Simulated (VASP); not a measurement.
# MnAs: what a Hubbard U does to the moments

How do the moments of MnAs change with U? The starting structure is a measured crystal structure from the Crystallography Open Database. The reference starts from ferromagnetic moments.

Method: Kohn-Sham DFT with plane waves and PAW; PBEsol, PBEsol+U (Mn d 2 eV), PBEsol+U (Mn d 4 eV) and PBEsol+U (Mn d 6 eV), in VASP 6.6.1.

The database entry behind the starting cell differs from later determinations by our own check (0.1 to 0.3 % short, probably kX units), so it need not match the best structure at ambient conditions.

## 1. The structure

It takes space group P6_3/mmc (No. 194, hexagonal). Conventional cell: a = 3.710 Å, b = 3.710 Å, c = 5.691 Å, α = 90.00°, β = 90.00°, γ = 120.00°. Nearest to As lie 6 Mn at 2.57 Å. Nearest to Mn lie 6 As at 2.57 Å and 2 Mn at 2.85 Å. Farther neighbours are not listed.

As a file:

```xyz
4
Lattice="3.7100 0.0000 0.0000 -1.8550 3.2130 0.0000 0.0000 0.0000 5.6910" Properties=species:S:1:pos:R:3 pbc="T T T"
As    1.8550    1.0710    4.2683
As    0.0000    2.1420    1.4227
Mn    0.0000    0.0000    2.8455
Mn    0.0000    0.0000    0.0000
```

## 2. Run with PBEsol

PBEsol restores the gradient expansion of exchange and is tuned for the cells of solids.

Contents of INCAR:

```
SYSTEM = MnAs
PREC = Accurate
ENCUT = 400
EDIFF = 1E-06
NELM = 150
ISMEAR = 0
SIGMA = 0.03
LREAL = .FALSE.
ALGO = Normal
GGA = PS
ISPIN = 2
MAGMOM = 0 0 4 4
LMAXMIX = 4
LORBIT = 11
LWAVE = .FALSE.
LCHARG = .FALSE.
KPAR = 4
```

Contents of POSCAR:

```
MnAs
1.0
    3.7100000000      0.0000000000      0.0000000000
   -1.8550000000      3.2129542480      0.0000000000
    0.0000000000      0.0000000000      5.6910000000
As Mn
2 2
Direct
    0.6666666667      0.3333333333      0.7500000000
    0.3333333333      0.6666666667      0.2500000000
    0.0000000000      0.0000000000      0.5000000000
    0.0000000000      0.0000000000      0.0000000000
```

Contents of KPOINTS:

```
Automatic mesh
0
Gamma
6 6 4
0 0 0
```

PAW data sets: As and Mn_pv (PBE family, release 64).

Launch:

```bash
$ mpirun -np 4 vasp_std
```

What it wrote:

```text
[banner, memory and clock lines left out]
running    4 mpi-ranks, on    1 nodes
 distrk:  each k-point on    1 cores,    4 groups
 distr:  one band on    1 cores,    1 groups

 POSCAR found type information on POSCAR AsMn
 POSCAR found :  2 types and       4 ions
|                                                                             |
|               ----> ADVICE to this user running VASP <----                  |
|                                                                             |
|     You enforced a specific xc type in the INCAR file but a different       |
|     [... a line on the potential file left out ...]
|     I HOPE YOU KNOW WHAT YOU ARE DOING!                                     |
|                                                                             |

 LDA part: xc-table for (Slater+PW92), standard interpolation
 POSCAR, INCAR and KPOINTS ok, starting setup
 FFT: planning ... GRIDC
 FFT: planning ... GRID_SOFT
 FFT: planning ... GRID
 WAVECAR not read
 entering main loop
       N       E                     dE             d eps       ncg     rms          rms(c)
DAV:   1     0.291609955594E+03    0.29161E+03   -0.17738E+04  2448   0.125E+03
DAV:   2    -0.148369628057E+02   -0.30645E+03   -0.29381E+03  2236   0.368E+02
DAV:   3    -0.327628391084E+02   -0.17926E+02   -0.17415E+02  2514   0.946E+01
DAV:   4    -0.331786314156E+02   -0.41579E+00   -0.41340E+00  2454   0.133E+01
DAV:   5    -0.331834981316E+02   -0.48667E-02   -0.48650E-02  2428   0.174E+00    0.190E+01
DAV:   6    -0.340352254316E+02   -0.85173E+00   -0.39802E+01  2300   0.633E+01    0.223E+01
DAV:   7    -0.301487172393E+02    0.38865E+01   -0.17356E+01  2272   0.456E+01    0.600E+00
DAV:   8    -0.302548671208E+02   -0.10615E+00   -0.11743E+00  2298   0.631E+00    0.318E+00
DAV:   9    -0.302521623246E+02    0.27048E-02   -0.17267E-01  2324   0.337E+00    0.160E+00
DAV:  10    -0.302500810470E+02    0.20813E-02   -0.23934E-02  2354   0.969E-01    0.919E-01
DAV:  11    -0.302536164849E+02   -0.35354E-02   -0.87550E-03  2376   0.830E-01    0.273E-01
DAV:  12    -0.302539387001E+02   -0.32222E-03   -0.13446E-03  2494   0.278E-01    0.623E-02
DAV:  13    -0.302538987268E+02    0.39973E-04   -0.13400E-04  2380   0.827E-02    0.535E-02
DAV:  14    -0.302539132482E+02   -0.14521E-04   -0.51543E-05  2362   0.614E-02    0.102E-02
DAV:  15    -0.302539139133E+02   -0.66515E-06   -0.40271E-06  1866   0.134E-02
   1 F= -.30253914E+02 E0= -.30253494E+02  d E =-.840800E-03  mag=     6.2443
```

The job ended after 10 s (4 MPI ranks of Intel Xeon 6975P-C (Granite Rapids), shared host; peak memory 0.75 GiB).

The logs omit lines about the potential files and the build; timing stands in the text.

OUTCAR, selected parts (step 2):

```text
ion  position               nearest neighbor table
   1  0.667  0.333  0.750-   3 2.57   4 2.57   3 2.57   4 2.57   3 2.57   4 2.57
   2  0.333  0.667  0.250-   3 2.57   4 2.57   3 2.57   4 2.57   3 2.57   4 2.57
   3  0.000  0.000  0.500-   1 2.57   2 2.57   2 2.57   1 2.57   1 2.57   2 2.57   4 2.85   4 2.85

  LATTYP: Found a hexagonal cell.
 ALAT       =     3.7100000000
 C/A-ratio  =     1.5339622642

 Subroutine GETGRP returns: Found 24 space group operations
 (whereof 12 operations were pure point group operations)

The static configuration has the point symmetry D_3d.
 The point group associated with its full space group is D_6h.

 Found     21 irreducible k-points:

   k-points           NKPTS =     21   k-points in BZ     NKDIM =     21   number of bands    NBANDS=     26

   dimension x,y,z NGX =    24 NGY =   24 NGZ =   40
   dimension x,y,z NGXF=    48 NGYF=   48 NGZF=   80

   ENCUT  =  400.0 eV  29.40 Ry    5.42 a.u.   6.05  6.05  9.28*2*pi/ulx,y,z

   NELECT =      36.0000    total number of electrons

 k-points in reciprocal lattice and weights: Automatic mesh
   0.00000000  0.00000000  0.00000000       0.007
   0.16666667  0.00000000  0.00000000       0.042
   0.33333333 -0.00000000  0.00000000       0.042
   0.50000000  0.00000000  0.00000000       0.021
   0.16666667  0.16666667  0.00000000       0.042
   0.33333333  0.16666667  0.00000000       0.083
   0.33333333  0.33333333  0.00000000       0.014
   0.00000000  0.00000000  0.25000000       0.014
   0.16666667  0.00000000  0.25000000       0.083
[...]
0.33333333  0.16666667  0.50000000       0.083
   0.33333333  0.33333333  0.50000000       0.014

 average (electrostatic) potential at core
       1 -47.8840       2 -47.8840       3 -68.0158       4 -68.0158

 E-fermi :   6.7049

 spin component 1
 k-point     1 :       0.0000    0.0000    0.0000
  band No.  band energies     occupation
    ...
     15       3.9772      1.00000
     16       3.9772      1.00000
     17       4.8528      1.00000
     18       4.8528      1.00000
     19       6.2298      1.00000
     20       7.2380      0.00000
     21       7.2380      0.00000
     22       8.1640      0.00000
     23       9.5269      0.00000
     24       9.5269      0.00000
    ...

 k-point     2 :       0.1667    0.0000    0.0000
  band No.  band energies     occupation
    ...
     17       4.7457      1.00000
     18       4.8419      1.00000
     19       5.7535      1.00000
     20       6.1559      1.00000
     21       6.6896      0.76508
     22       7.9581      0.00000
     23       8.5213      0.00000
     24       9.5139      0.00000
     25      11.6794      0.00000
     26      13.1846      0.00000

 k-point     3 :       0.3333   -0.0000    0.0000
  band No.  band energies     occupation
    ...
     18       4.8214      1.00000
     19       4.8488      1.00000
     20       5.5387      1.00000
     21       5.7744      1.00000
     22       6.5413      1.00000
     23       8.2818      0.00000
     24       9.7096      0.00000
     25      11.3491      0.00000
     26      12.3004      0.00000

 k-point     4 :       0.5000    0.0000    0.0000
  band No.  band energies     occupation
    ...
     18       4.5794      1.00000
     19       4.6072      1.00000
     20       4.8130      1.00000
     21       5.0795      1.00000
     22       6.1093      1.00000
     23       7.7343      0.00000
     24       9.8222      0.00000
     25      11.3596      0.00000
     26      11.4709      0.00000

 k-point     5 :       0.1667    0.1667    0.0000
  band No.  band energies     occupation
    ...
     17       4.6584      1.00000
     18       4.8099      1.00000
     19       4.8709      1.00000
     20       5.6143      1.00000
     21       5.9873      1.00000
     22       8.0091      0.00000
     23       8.0976      0.00000
     24       8.5258      0.00000
     25      11.7555      0.00000
     26      13.3127      0.00000

 k-point     6 :       0.3333    0.1667    0.0000
  band No.  band energies     occupation
    ...
     17       4.6022      1.00000
     18       4.7247      1.00000
     19       4.7863      1.00000
     20       4.8267      1.00000
     21       5.4768      1.00000
     22       6.7548      0.00938
     23       7.6142      0.00000
     24       8.0802      0.00000
     25      10.4630      0.00000
     26      12.8486      0.00000

  Total       -3.3726338     -3.3726338     -4.5496554      0.0000000      0.0000000      0.0000000
  in kB      -79.6549435    -79.6549435   -107.4538665      0.0000000      0.0000000      0.0000000
  external PRESSURE =     -88.9212512 kB  Pullay stress =       0.0000000 kB

  energy-cutoff  :      400.00
  volume of cell :       67.84
      direct lattice vectors                 reciprocal lattice vectors
     3.710000000  0.000000000  0.000000000     0.269541779  0.155620019  0.000000000
    -1.855000000  3.212954248  0.000000000     0.000000000  0.311240037  0.000000000
     0.000000000  0.000000000  5.691000000     0.000000000  0.000000000  0.175716043

 POSITION                                       TOTAL-FORCE (eV/Angst)
 -----------------------------------------------------------------------------------
      1.85500      1.07098      4.26825         0.000000     -0.000000      0.000000
     -0.00000      2.14197      1.42275         0.000000      0.000000      0.000000
      0.00000      0.00000      2.84550        -0.000000      0.000000      0.000000
      0.00000      0.00000      0.00000        -0.000000      0.000000      0.000000
 -----------------------------------------------------------------------------------
    total drift:                               -0.000000      0.000000     -0.000000

  FREE ENERGIE OF THE ION-ELECTRON SYSTEM (eV)
  ---------------------------------------------------
  free  energy   TOTEN  =       -30.2539139133 eV

  energy  without entropy=      -30.2530731131  energy(sigma->0) =      -30.25349351

 total charge
# of ion       s       p       d       tot
------------------------------------------
    1        1.229   1.501   0.049   2.779
    2        1.229   1.501   0.049   2.779
    3        0.283   6.242   5.058  11.583
    4        0.283   6.242   5.058  11.583
--------------------------------------------------
tot          3.024  15.486  10.215  28.724

 magnetization (x)
# of ion       s       p       d       tot
------------------------------------------
    1        0.010  -0.138   0.008  -0.120
    2        0.010  -0.138   0.008  -0.120
    3        0.035   0.023   3.117   3.175
    4        0.035   0.023   3.117   3.175
--------------------------------------------------
tot          0.090  -0.229   6.249   6.110

[... 6 further parts left out ...]
```

The run shows no gap at this level; if that holds and bands cross the Fermi level widely, this k-mesh is coarse for it. The PAW data sets were made with PBE, which is usual practice but a small mismatch for other functionals. At this level the cell is under a tension of 8.9 GPa, so at these settings it is away from equilibrium.

PBEsol: the moments inside the Mn spheres have a mean size of 3.17 μB, and the cell carries 6.24 μB, with no gap.

## 3. Run with PBEsol+U (Mn d 2 eV)

The U is chosen by hand, not computed for this crystal, and pushes the named shell towards whole occupations. Against step 2 the input has LDAU = .TRUE., LDAUTYPE = 2, LDAUL = -1 2, LDAUU = 0 2, LDAUJ = 0 0, LDAUPRINT = 1 and LASPH = .TRUE..

Edit INCAR of step 2 so:

```diff
@@ -12,2 +12,9 @@
 MAGMOM = 0 0 4 4
+LDAU = .TRUE.
+LDAUTYPE = 2
+LDAUL = -1 2
+LDAUU = 0 2
+LDAUJ = 0 0
+LDAUPRINT = 1
+LASPH = .TRUE.
 LMAXMIX = 4
```

POSCAR is that of step 2.

KPOINTS is that of step 2.

Launch:

```bash
$ mpirun -np 4 vasp_std
```

What it wrote:

```text
[banner, memory and clock lines left out]
running    4 mpi-ranks, on    1 nodes
[...]
[... a notice as in an earlier step ...]

 LDA part: xc-table for (Slater+PW92), standard interpolation
 POSCAR, INCAR and KPOINTS ok, starting setup
[...]
entering main loop
       N       E                     dE             d eps       ncg     rms          rms(c)
DAV:   1     0.295562950666E+03    0.29556E+03   -0.17758E+04  2448   0.125E+03
DAV:   2    -0.113704808215E+02   -0.30693E+03   -0.29418E+03  2236   0.368E+02
DAV:   3    -0.292022897480E+02   -0.17832E+02   -0.17352E+02  2538   0.946E+01
DAV:   4    -0.296138098188E+02   -0.41152E+00   -0.40878E+00  2446   0.132E+01
[...]
DAV:  14    -0.276679310723E+02   -0.29576E-04   -0.78239E-05  2504   0.690E-02    0.204E-02
DAV:  15    -0.276679334727E+02   -0.24004E-05   -0.24997E-05  2306   0.282E-02    0.105E-02
DAV:  16    -0.276679332923E+02    0.18042E-06   -0.10343E-06  1236   0.808E-03
   1 F= -.27667933E+02 E0= -.27666927E+02  d E =-.201251E-02  mag=     7.1919
```

It took 12 s on 4 MPI ranks; peak memory 0.76 GiB; 47 s of CPU time.

Parts of OUTCAR (step 3):

```text
  Total       -0.0000608     -0.0000608     -0.6236089      0.0000000      0.0000000      0.0000000
  in kB       -0.0014362     -0.0014362    -14.7284094      0.0000000      0.0000000      0.0000000
  external PRESSURE =      -4.9104273 kB  Pullay stress =       0.0000000 kB

 POSITION                                       TOTAL-FORCE (eV/Angst)
 -----------------------------------------------------------------------------------
      1.85500      1.07098      4.26825        -0.000000      0.000000      0.000000
     -0.00000      2.14197      1.42275         0.000000     -0.000000      0.000000
      0.00000      0.00000      2.84550         0.000000      0.000000      0.000000
      0.00000      0.00000      0.00000         0.000000      0.000000      0.000000
 -----------------------------------------------------------------------------------
    total drift:                               -0.000000      0.000000     -0.000000

  FREE ENERGIE OF THE ION-ELECTRON SYSTEM (eV)
  ---------------------------------------------------
  free  energy   TOTEN  =       -27.6679332923 eV

  energy  without entropy=      -27.6659207779  energy(sigma->0) =      -27.66692704

 magnetization (x)
# of ion       s       p       d       tot
------------------------------------------
    1        0.015  -0.193   0.008  -0.169
    2        0.015  -0.193   0.008  -0.169
    3        0.035   0.029   3.655   3.719
    4        0.035   0.029   3.655   3.719
--------------------------------------------------
tot          0.101  -0.329   7.326   7.099

[... 2 parts as in an earlier step ...]

[... 1 further part left out ...]
[key lines of the parts left out:]
E-fermi :   7.0185
```

PBEsol+U (Mn d 2 eV): the moments inside the Mn spheres have a mean size of 3.72 μB, and the cell carries 7.19 μB, with no gap.

## 4. Run with PBEsol+U (Mn d 4 eV)

Against step 2 the input has LDAU = .TRUE., LDAUTYPE = 2, LDAUL = -1 2, LDAUU = 0 4, LDAUJ = 0 0, LDAUPRINT = 1 and LASPH = .TRUE..

Edit INCAR of step 3 so:

```diff
@@ -15,3 +15,3 @@
 LDAUL = -1 2
-LDAUU = 0 2
+LDAUU = 0 4
 LDAUJ = 0 0
```

POSCAR is that of step 3.

KPOINTS is that of step 3.

Launch:

```bash
$ mpirun -np 4 vasp_std
```

What it wrote:

```text
[... set-up lines as in an earlier step ...]
 entering main loop
       N       E                     dE             d eps       ncg     rms          rms(c)
DAV:   1     0.299390044315E+03    0.29939E+03   -0.17778E+04  2448   0.125E+03
DAV:   2    -0.832027972840E+01   -0.30771E+03   -0.29521E+03  2254   0.369E+02
DAV:   3    -0.258519406142E+02   -0.17532E+02   -0.17077E+02  2518   0.942E+01
DAV:   4    -0.262431840346E+02   -0.39124E+00   -0.39019E+00  2464   0.131E+01
[...]
DAV:  14    -0.257281922148E+02   -0.80974E-05   -0.77423E-06  2348   0.271E-02    0.170E-02
DAV:  15    -0.257281932889E+02   -0.10741E-05   -0.29910E-06  1978   0.146E-02    0.524E-03
DAV:  16    -0.257281930704E+02    0.21857E-06   -0.13595E-06  1362   0.789E-03
   1 F= -.25728193E+02 E0= -.25727909E+02  d E =-.569063E-03  mag=     7.9138
```

The job ended after 14 s (4 MPI ranks; peak memory 0.77 GiB).

(Continued in part 2 of 2.)

[Lines on the potential files, build, host, timing and source positions are cut from VASP's logs without a mark.]

[Logs are printed without paths, hosts, clocks, repeated set-up lines and the standing remarks that a program may print on its own settings, such as how far it seeks lower states.]

[Hosts, paths, dates, database ids (printed as entryN), source tags and the programs' standing remarks are cut or masked in the printed files.]
